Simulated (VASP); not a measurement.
# LuB2Os3 in VASP: further runs

The runs below take LuB2Os3 through single point, with PBEsol.

Program: VASP 6.6.1. These are calculated values, not measurements. Logs are shortened: lines on timing, memory, paths and dates and some standing lists are left out, and cuts for length are marked.

**1. The cell of the first run**

The cell holds a disordered packing, 18 atoms: a = 6.448 Å, b = 6.448 Å, c = 6.448 Å, α = 90.00°, β = 90.00°, γ = 90.00°.

**2. Single point, PBEsol**

The input, INCAR:

```
ALGO = Normal ; EDIFF = 1E-6
ENCUT = 520 ; GGA = PS
GGA_COMPAT = False ; ISIF = 2
ISMEAR = 0 ; LASPH = True
LCHARG = True ; LELF = True
LREAL = False ; LVHAR = True
LWAVE = False ; NBANDS = 98
NELM = 120 ; PREC = Accurate
SIGMA = 0.1
```

The input, KPOINTS:

```
k-points
0
Gamma
  1 1 1
```

The input, POSCAR:

```
LuB2Os3
1.0
    6.4477588447      0.0000000000      0.0000000000
    0.0000000000      6.4477588447      0.0000000000
    0.0000000000      0.0000000000      6.4477588447
B Lu Os
6 3 9
Direct
    0.0650477181     -0.0490882193     -0.0516881924
    0.9088958103      0.2366572691      0.5774826711
    0.8875738280      0.6209954647      0.2011156173
    0.4528499081      0.9685588668      0.3207540868
    0.1635009971      0.1998007418      0.1368075360
    0.7083754387      0.7034287586      0.7202285495
    0.1039745772     -0.0525657067      0.4926880916
    0.5281145096      0.9838257219      0.9625842327
    0.3183406901      0.3935044813      0.6900909459
    0.6783048351      0.4662370403      0.9588511526
    0.0710321231      0.6573415821      0.9272330346
    0.6196278577      0.6884308342      0.3818799771
    0.8709354886      0.2392868650      0.2708134783
   -0.0386064377      0.5449174023      0.5377516566
    0.9561092697      0.2045549518      0.8651902365
    0.6612738011      0.9950334922      0.5787835882
    0.2691784916      0.6329120084      0.2247115680
    0.4531031744      0.3005317114      0.2673322687
```

Potentials or basis: VASP PAW PBE potentials, release 64 (B, Lu, Os).

On the command line:

```sh
> cat potpaw_PBE.64/B/POTCAR potpaw_PBE.64/Lu/POTCAR potpaw_PBE.64/Os/POTCAR > POTCAR
> mpirun -np 1 vasp_gam > vasp.out
```

OUTCAR:

```text
EDIFF = 1E-6
   ENCUT = 520
   GGA = PS
   ISIF = 2
   ISMEAR = 0
   LASPH = True
   LREAL = False
   NELM = 120
   PREC = Accurate

 ion  position               nearest neighbor table
   1  0.065  0.951  0.948-  15 1.86  11 1.90   5 2.11   7 2.95
   2  0.909  0.237  0.577-  15 1.89  13 1.99  14 2.03  16 2.23   7 2.31   9 2.92
   3  0.888  0.621  0.201-  12 2.13  11 2.14  14 2.28  10 2.29  17 2.47  13 2.50
   4  0.453  0.969  0.321-  12 2.14  16 2.15  18 2.17   8 2.36   7 2.51  17 2.54
   5  0.164  0.200  0.137-  13 2.09   1 2.11  18 2.15  15 2.20   7 2.84   8 2.95
   6  0.708  0.703  0.720-  16 2.11  10 2.18  14 2.26  12 2.26   8 2.66  11 2.71
   7  0.104  0.947  0.493-   2 2.31   4 2.51  14 2.77  13 2.80   5 2.84  17 2.87  16 2.92   1 2.95
                            15 3.07  11 3.38   9 3.44  18 3.52
   8  0.528  0.984  0.963-   4 2.36  16 2.62   6 2.66  18 2.87   5 2.95  15 3.17  10 3.26  17 3.28
                            12 3.36  13 3.40   9 3.45  10 3.48
   9  0.318  0.394  0.690-  14 2.69  11 2.79  15 2.87   2 2.92  18 2.92  10 2.93  12 3.37  17 3.39
                             7 3.44   8 3.45  16 3.46
  10  0.678  0.466  0.959-   6 2.18   3 2.29  15 2.53  18 2.68  13 2.78  11 2.82   9 2.93  12 3.10
                             8 3.26  14 3.31  17 3.32   8 3.48
  11  0.071  0.657  0.927-   1 1.90   3 2.14  17 2.31  14 2.71   6 2.71   9 2.79  10 2.82  15 3.04
                             7 3.38
  12  0.620  0.688  0.382-   3 2.13   4 2.14   6 2.26  16 2.36  17 2.50  14 2.59  18 2.82  10 3.10
                             8 3.36   9 3.37
  13  0.871  0.239  0.271-   2 1.99   5 2.09   3 2.50  14 2.68  15 2.68  18 2.72  10 2.78   7 2.80
                            16 2.87   8 3.40
  14  0.961  0.545  0.538-   2 2.03   6 2.26   3 2.28  12 2.59  13 2.68   9 2.69  11 2.71   7 2.77
                            17 2.89  15 3.05  10 3.31
  15  0.956  0.205  0.865-   1 1.86   2 1.89   5 2.20  10 2.53  13 2.68   9 2.87  16 2.97  11 3.04
                            14 3.05   7 3.07   8 3.17
  16  0.661  0.995  0.579-   6 2.11   4 2.15   2 2.23  12 2.36   8 2.62  13 2.87   7 2.92  15 2.97
                            18 3.12   9 3.46
  17  0.269  0.633  0.225-  11 2.31  18 2.46   3 2.47  12 2.50   4 2.54   7 2.87  14 2.89   8 3.28
                            10 3.32   9 3.39
  18  0.453  0.301  0.267-   5 2.15   4 2.17  17 2.46  10 2.68  13 2.72  12 2.82   8 2.87   9 2.92
                            16 3.12   7 3.52

  LATTYP: Found a simple cubic cell.
 ALAT       =     6.4477588447

  Lattice vectors:

 A1 = (   6.4477588447,   0.0000000000,   0.0000000000)
 A2 = (   0.0000000000,   6.4477588447,   0.0000000000)
 A3 = (   0.0000000000,   0.0000000000,   6.4477588447)

Analysis of symmetry for initial positions (statically):
=====================================================================
 Subroutine PRICEL returns:
 Original cell was already a primitive cell.

 Routine SETGRP: Setting up the symmetry group for a
 simple cubic supercell.

 Subroutine GETGRP returns: Found  1 space group operations
 (whereof  1 operations were pure point group operations)
 out of a pool of 48 trial point group operations.

The static configuration has the point symmetry C_1 .

Analysis of symmetry for dynamics (positions and initial velocities):
=====================================================================
 Subroutine PRICEL returns:
 Original cell was already a primitive cell.

 Routine SETGRP: Setting up the symmetry group for a
 simple cubic supercell.

 Subroutine GETGRP returns: Found  1 space group operations
 (whereof  1 operations were pure point group operations)
 out of a pool of 48 trial point group operations.

The dynamic configuration has the point symmetry C_1 .

 Subroutine INISYM returns: Found  1 space group operations
 (whereof  1 operations are pure point group operations),
 and found     1 'primitive' translations

----------------------------------------------------------------------------------------

                                     Primitive cell

  volume of cell :     268.0565

  direct lattice vectors                    reciprocal lattice vectors
     6.447758845  0.000000000  0.000000000     0.155092649  0.000000000  0.000000000
     0.000000000  6.447758845  0.000000000     0.000000000  0.155092649  0.000000000
     0.000000000  0.000000000  6.447758845     0.000000000  0.000000000  0.155092649

  length of vectors
     6.447758845  6.447758845  6.447758845     0.155092649  0.155092649  0.155092649

  position of ions in fractional coordinates (direct lattice)
     0.065047718  0.950911781  0.948311808
     0.908895810  0.236657269  0.577482671
     0.887573828  0.620995465  0.201115617
     0.452849908  0.968558867  0.320754087
     0.163500997  0.199800742  0.136807536
     0.708375439  0.703428759  0.720228549
[... 10 lines left out ...]
     0.269178492  0.632912008  0.224711568
     0.453103174  0.300531711  0.267332269

  ion indices of the primitive-cell ions
   primitive index   ion index
                 1           1
                 2           2
                 3           3
                 4           4
                 5           5
                 6           6
[... 10 lines left out ...]
                17          17
                18          18

----------------------------------------------------------------------------------------

 KPOINTS: k-points

Automatic generation of k-mesh.
 Grid dimensions read from file:
 generate k-points for:    1    1    1

 Generating k-lattice:

  Cartesian coordinates                     Fractional coordinates (reciprocal lattice)
     0.155092649  0.000000000  0.000000000     1.000000000  0.000000000  0.000000000
     0.000000000  0.155092649  0.000000000     0.000000000  1.000000000  0.000000000
     0.000000000  0.000000000  0.155092649     0.000000000  0.000000000  1.000000000

  Length of vectors
     0.155092649  0.155092649  0.155092649

  Shift w.r.t. Gamma in fractional coordinates (k-lattice)
     0.000000000  0.000000000  0.000000000

 Subroutine IBZKPT returns following result:
 ===========================================

 Found      1 irreducible k-points:

 Following reciprocal coordinates:
            Coordinates               Weight
  0.000000  0.000000  0.000000      1.000000
   k-points           NKPTS =      1   k-points in BZ     NKDIM =      1   number of bands    NBANDS=     98
   number of dos      NEDOS =    301   number of ions     NIONS =     18
   total plane-waves  NPLWV = 110592
   dimension x,y,z NGX =    48 NGY =   48 NGZ =   48
   dimension x,y,z NGXF=    96 NGYF=   96 NGZF=   96
   ions per type =               6   3   9
   NGX,Y,Z   is equivalent  to a cutoff of  12.38, 12.38, 12.38 a.u.
   NGXF,Y,Z  is equivalent  to a cutoff of  24.75, 24.75, 24.75 a.u.
 SYSTEM =  unknown system
   PREC   = accura    normal or accurate (medium, high low for compatibility)
   ISTART =      0    job   : 0-new  1-cont  2-samecut
   ICHARG =      2    charge: 1-file 2-atom 10-const
   ISPIN  =      1    spin polarized calculation?
   LNONCOLLINEAR =      F non collinear calculations
   LSORBIT =      F    spin-orbit coupling
   LASPH  =      T    aspherical Exc in radial PAW
   ENCUT  =  520.0 eV  38.22 Ry    6.18 a.u.  11.99 11.99 11.99*2*pi/ulx,y,z
   NELM   =    120;   NELMIN=  2; NELMDL= -5     # of ELM steps
   EDIFF  = 0.1E-05   stopping-criterion for ELM
   LREAL  =      F    real-space projection
   EDIFFG = 0.1E-04   stopping-criterion for IOM
   NSW    =      0    number of steps for IOM
   IBRION =     -1    ionic relax: 0-MD 1-quasi-New 2-CG
   NFREE  =      0    steps in history (QN), initial steepest desc. (CG)
   ISIF   =      2    stress and relaxation
   ISYM   =      2    0-nonsym 1-usesym 2-fastsym
   POTIM  = 0.5000    time-step for ionic-motion
   TEBEG  =    0.0;   TEEND  =   0.0 temperature during run
   PSTRESS=    0.0 pullay stress
   NELECT =     165.0000    total number of electrons
   NUPDOWN=      -1.0000    fix difference up-down
   EMIN   =  10.00;   EMAX   =-10.00  energy-range for DOS
   EFERMI =   0.00;   METHOD = LEGACY
   ISMEAR =     0;   SIGMA  =   0.10  broadening in eV -4-tet -1-fermi 0-gaus
   EFERMI_NEDOS =   21; number of points for ismear=-14 and -15
   IALGO  =     38    algorithm
   IMIX   =      4    mixing-type and parameters
     AMIX     =   0.40;   BMIX     =  1.00
     AMIX_MAG =   1.60;   BMIX_MAG =  1.00
  volume/ion in A,a.u.               =      14.89       100.50
  Fermi-wavevector in a.u.,A,eV,Ry     =   1.392603  2.631638 26.386369  1.939343
  Thomas-Fermi vector in A             =   2.516330
   LORBIT       =      0    0 simple, 1 ext, 2 COOP (PROOUT), +10 PAW based schemes
   GGA     = PS    functional components
   LHFCALC =     F    Hartree Fock is set to
   AEXX    =    0.0000 exact exchange contribution
   IVDW    =     0    specifies the selected vdW correction
   LEPSILON=     F    determine dielectric tensor
   LRPA    =     F    only Hartree local field effects (RPA)
 non-spin polarized calculation
 Gauss-broadening in eV      SIGMA  =   0.10
  energy-cutoff  :      520.00
  volume of cell :      268.06
 maximum number of plane-waves:      3562
 NGX is ok and might be reduce to    48
   NGX = 23   NGY = 23   NGZ = 23

 number of electron     164.9999995 magnetization

 Free energy of the ion-electron system (eV)
  ---------------------------------------------------
  ext. energy  EPLUGINS =         0.00000000
  ---------------------------------------------------
  free energy    TOTEN  =      -160.50994484 eV

  energy without entropy =     -160.43964440  energy(sigma->0) =     -160.47479462

 E-fermi :   5.4887     XC(G=0): -12.3581

 val. band max:        5.4852858512   @ k =   0.0000   0.0000   0.0000
 cond. band min:       5.6500699946   @ k =   0.0000   0.0000   0.0000
 fundamental gap:      0.1647841434
 Fermi energy:         5.4887113757

 k-point     1 :       0.0000    0.0000    0.0000
  band No.  band energies     occupation
      1     -50.2439      2.00000
      2     -50.2143      2.00000
      3     -49.9793      2.00000
      4     -21.0897      2.00000
      5     -20.9853      2.00000
      6     -20.9780      2.00000
[... 86 lines left out ...]
     93       7.3615      0.00000
     94       7.5339      0.00000
 [bands above 94 left out]

------------------------ aborting loop because EDIFF is reached ----------------------------------------

  FORCE on cell =-STRESS in cart. coord.  units (eV):
  Direction    XX          YY          ZZ          XY          YZ          ZX
  --------------------------------------------------------------------------------------
  -------------------------------------------------------------------------------------
  Total        2.8583486      5.5332573      5.5384541    -10.0403679      5.8538714      9.1013305
  in kB       17.0843875     33.0723525     33.1034137    -60.0114129     34.9886673     54.3987735
  external PRESSURE =      27.7533846 kB  Pullay stress =       0.0000000 kB

 VOLUME and BASIS-vectors are now :
 -----------------------------------------------------------------------------
  energy-cutoff  :      520.00
  volume of cell :      268.06
      direct lattice vectors                 reciprocal lattice vectors
     6.447758845  0.000000000  0.000000000     0.155092649  0.000000000  0.000000000
     0.000000000  6.447758845  0.000000000     0.000000000  0.155092649  0.000000000
     0.000000000  0.000000000  6.447758845     0.000000000  0.000000000  0.155092649

 POSITION                                       TOTAL-FORCE (eV/Angst)
 -----------------------------------------------------------------------------------
      0.41941      6.13125      6.11449         0.945536     -2.043779      0.163939
      5.86034      1.52591      3.72347        -0.882570      0.061409     -2.580635
      5.72286      4.00403      1.29675         0.258483     -0.710323      0.247434
      2.91987      6.24503      2.06815        -0.241791      0.268411      0.367040
      1.05422      1.28827      0.88210         1.076077      0.512668      0.193335
      4.56743      4.53554      4.64386         0.279067     -0.435989      0.162180
[... 10 lines left out ...]
      1.73560      4.08086      1.44889         0.371862     -0.354125      2.370782
      2.92150      1.93776      1.72369        -0.162610     -1.069398     -0.632464
 -----------------------------------------------------------------------------------
    total drift:                                0.001131      0.000292     -0.002532

  FREE ENERGIE OF THE ION-ELECTRON SYSTEM (eV)
  ---------------------------------------------------
  free  energy   TOTEN  =      -160.5099448413 eV

  energy  without entropy=     -160.4396444015  energy(sigma->0) =     -160.47479462
```

Run time: 85 s. Hardware: 1 thread of Intel Xeon 8481C, shared host; peak memory 0.31 GiB.

What came out:

```
Free energy            : -160.5099 eV
Pressure               : 2.8 GPa
Largest force          : 4.566 eV/Å
Band gap on the k mesh : zero (an odd number of electrons rules out a gap without spin polarisation)
```

Forces in eV/Å, atoms in the order of the input:
```
B    0.946 -2.044  0.164
B   -0.883  0.061 -2.581
B    0.258 -0.710  0.247
B   -0.242  0.268  0.367
B    1.076  0.513  0.193
B    0.279 -0.436  0.162
Lu   1.452 -1.450  0.693
Lu  -0.213 -0.302  0.527
Lu   2.375  0.430  0.015
Os  -0.712  0.397 -0.138
Os  -1.147 -0.130 -0.074
Os  -0.409 -1.979 -2.341
Os  -2.772  0.477  0.543
Os   0.030 -0.282 -0.179
Os  -0.739  4.168  1.713
Os   0.491  2.443 -1.050
Os   0.372 -0.354  2.371
Os  -0.163 -1.069 -0.632
```

Levels at points of the mesh, in eV from the Fermi level:
| k point | band 81 | band 82 | band 83 | band 84 | band 85 | band 86 |
| --- | --- | --- | --- | --- | --- | --- |
| (0.00, 0.00, 0.00) | -0.38 | -0.13 | 0.00 | 0.16 | 0.45 | 0.64 |

Caveat: the k points lie up to 0.97 Å⁻¹ apart, too coarse for converged energies and pressures of a metal; the PAW data sets were made with another functional, which shifts forces and pressure a little; spin-orbit coupling is left out, which moves the levels of the heavy elements.

(Continued in part 2 of 2.)

The gap in the log of VASP goes by the Fermi energy; the results here count the filled bands.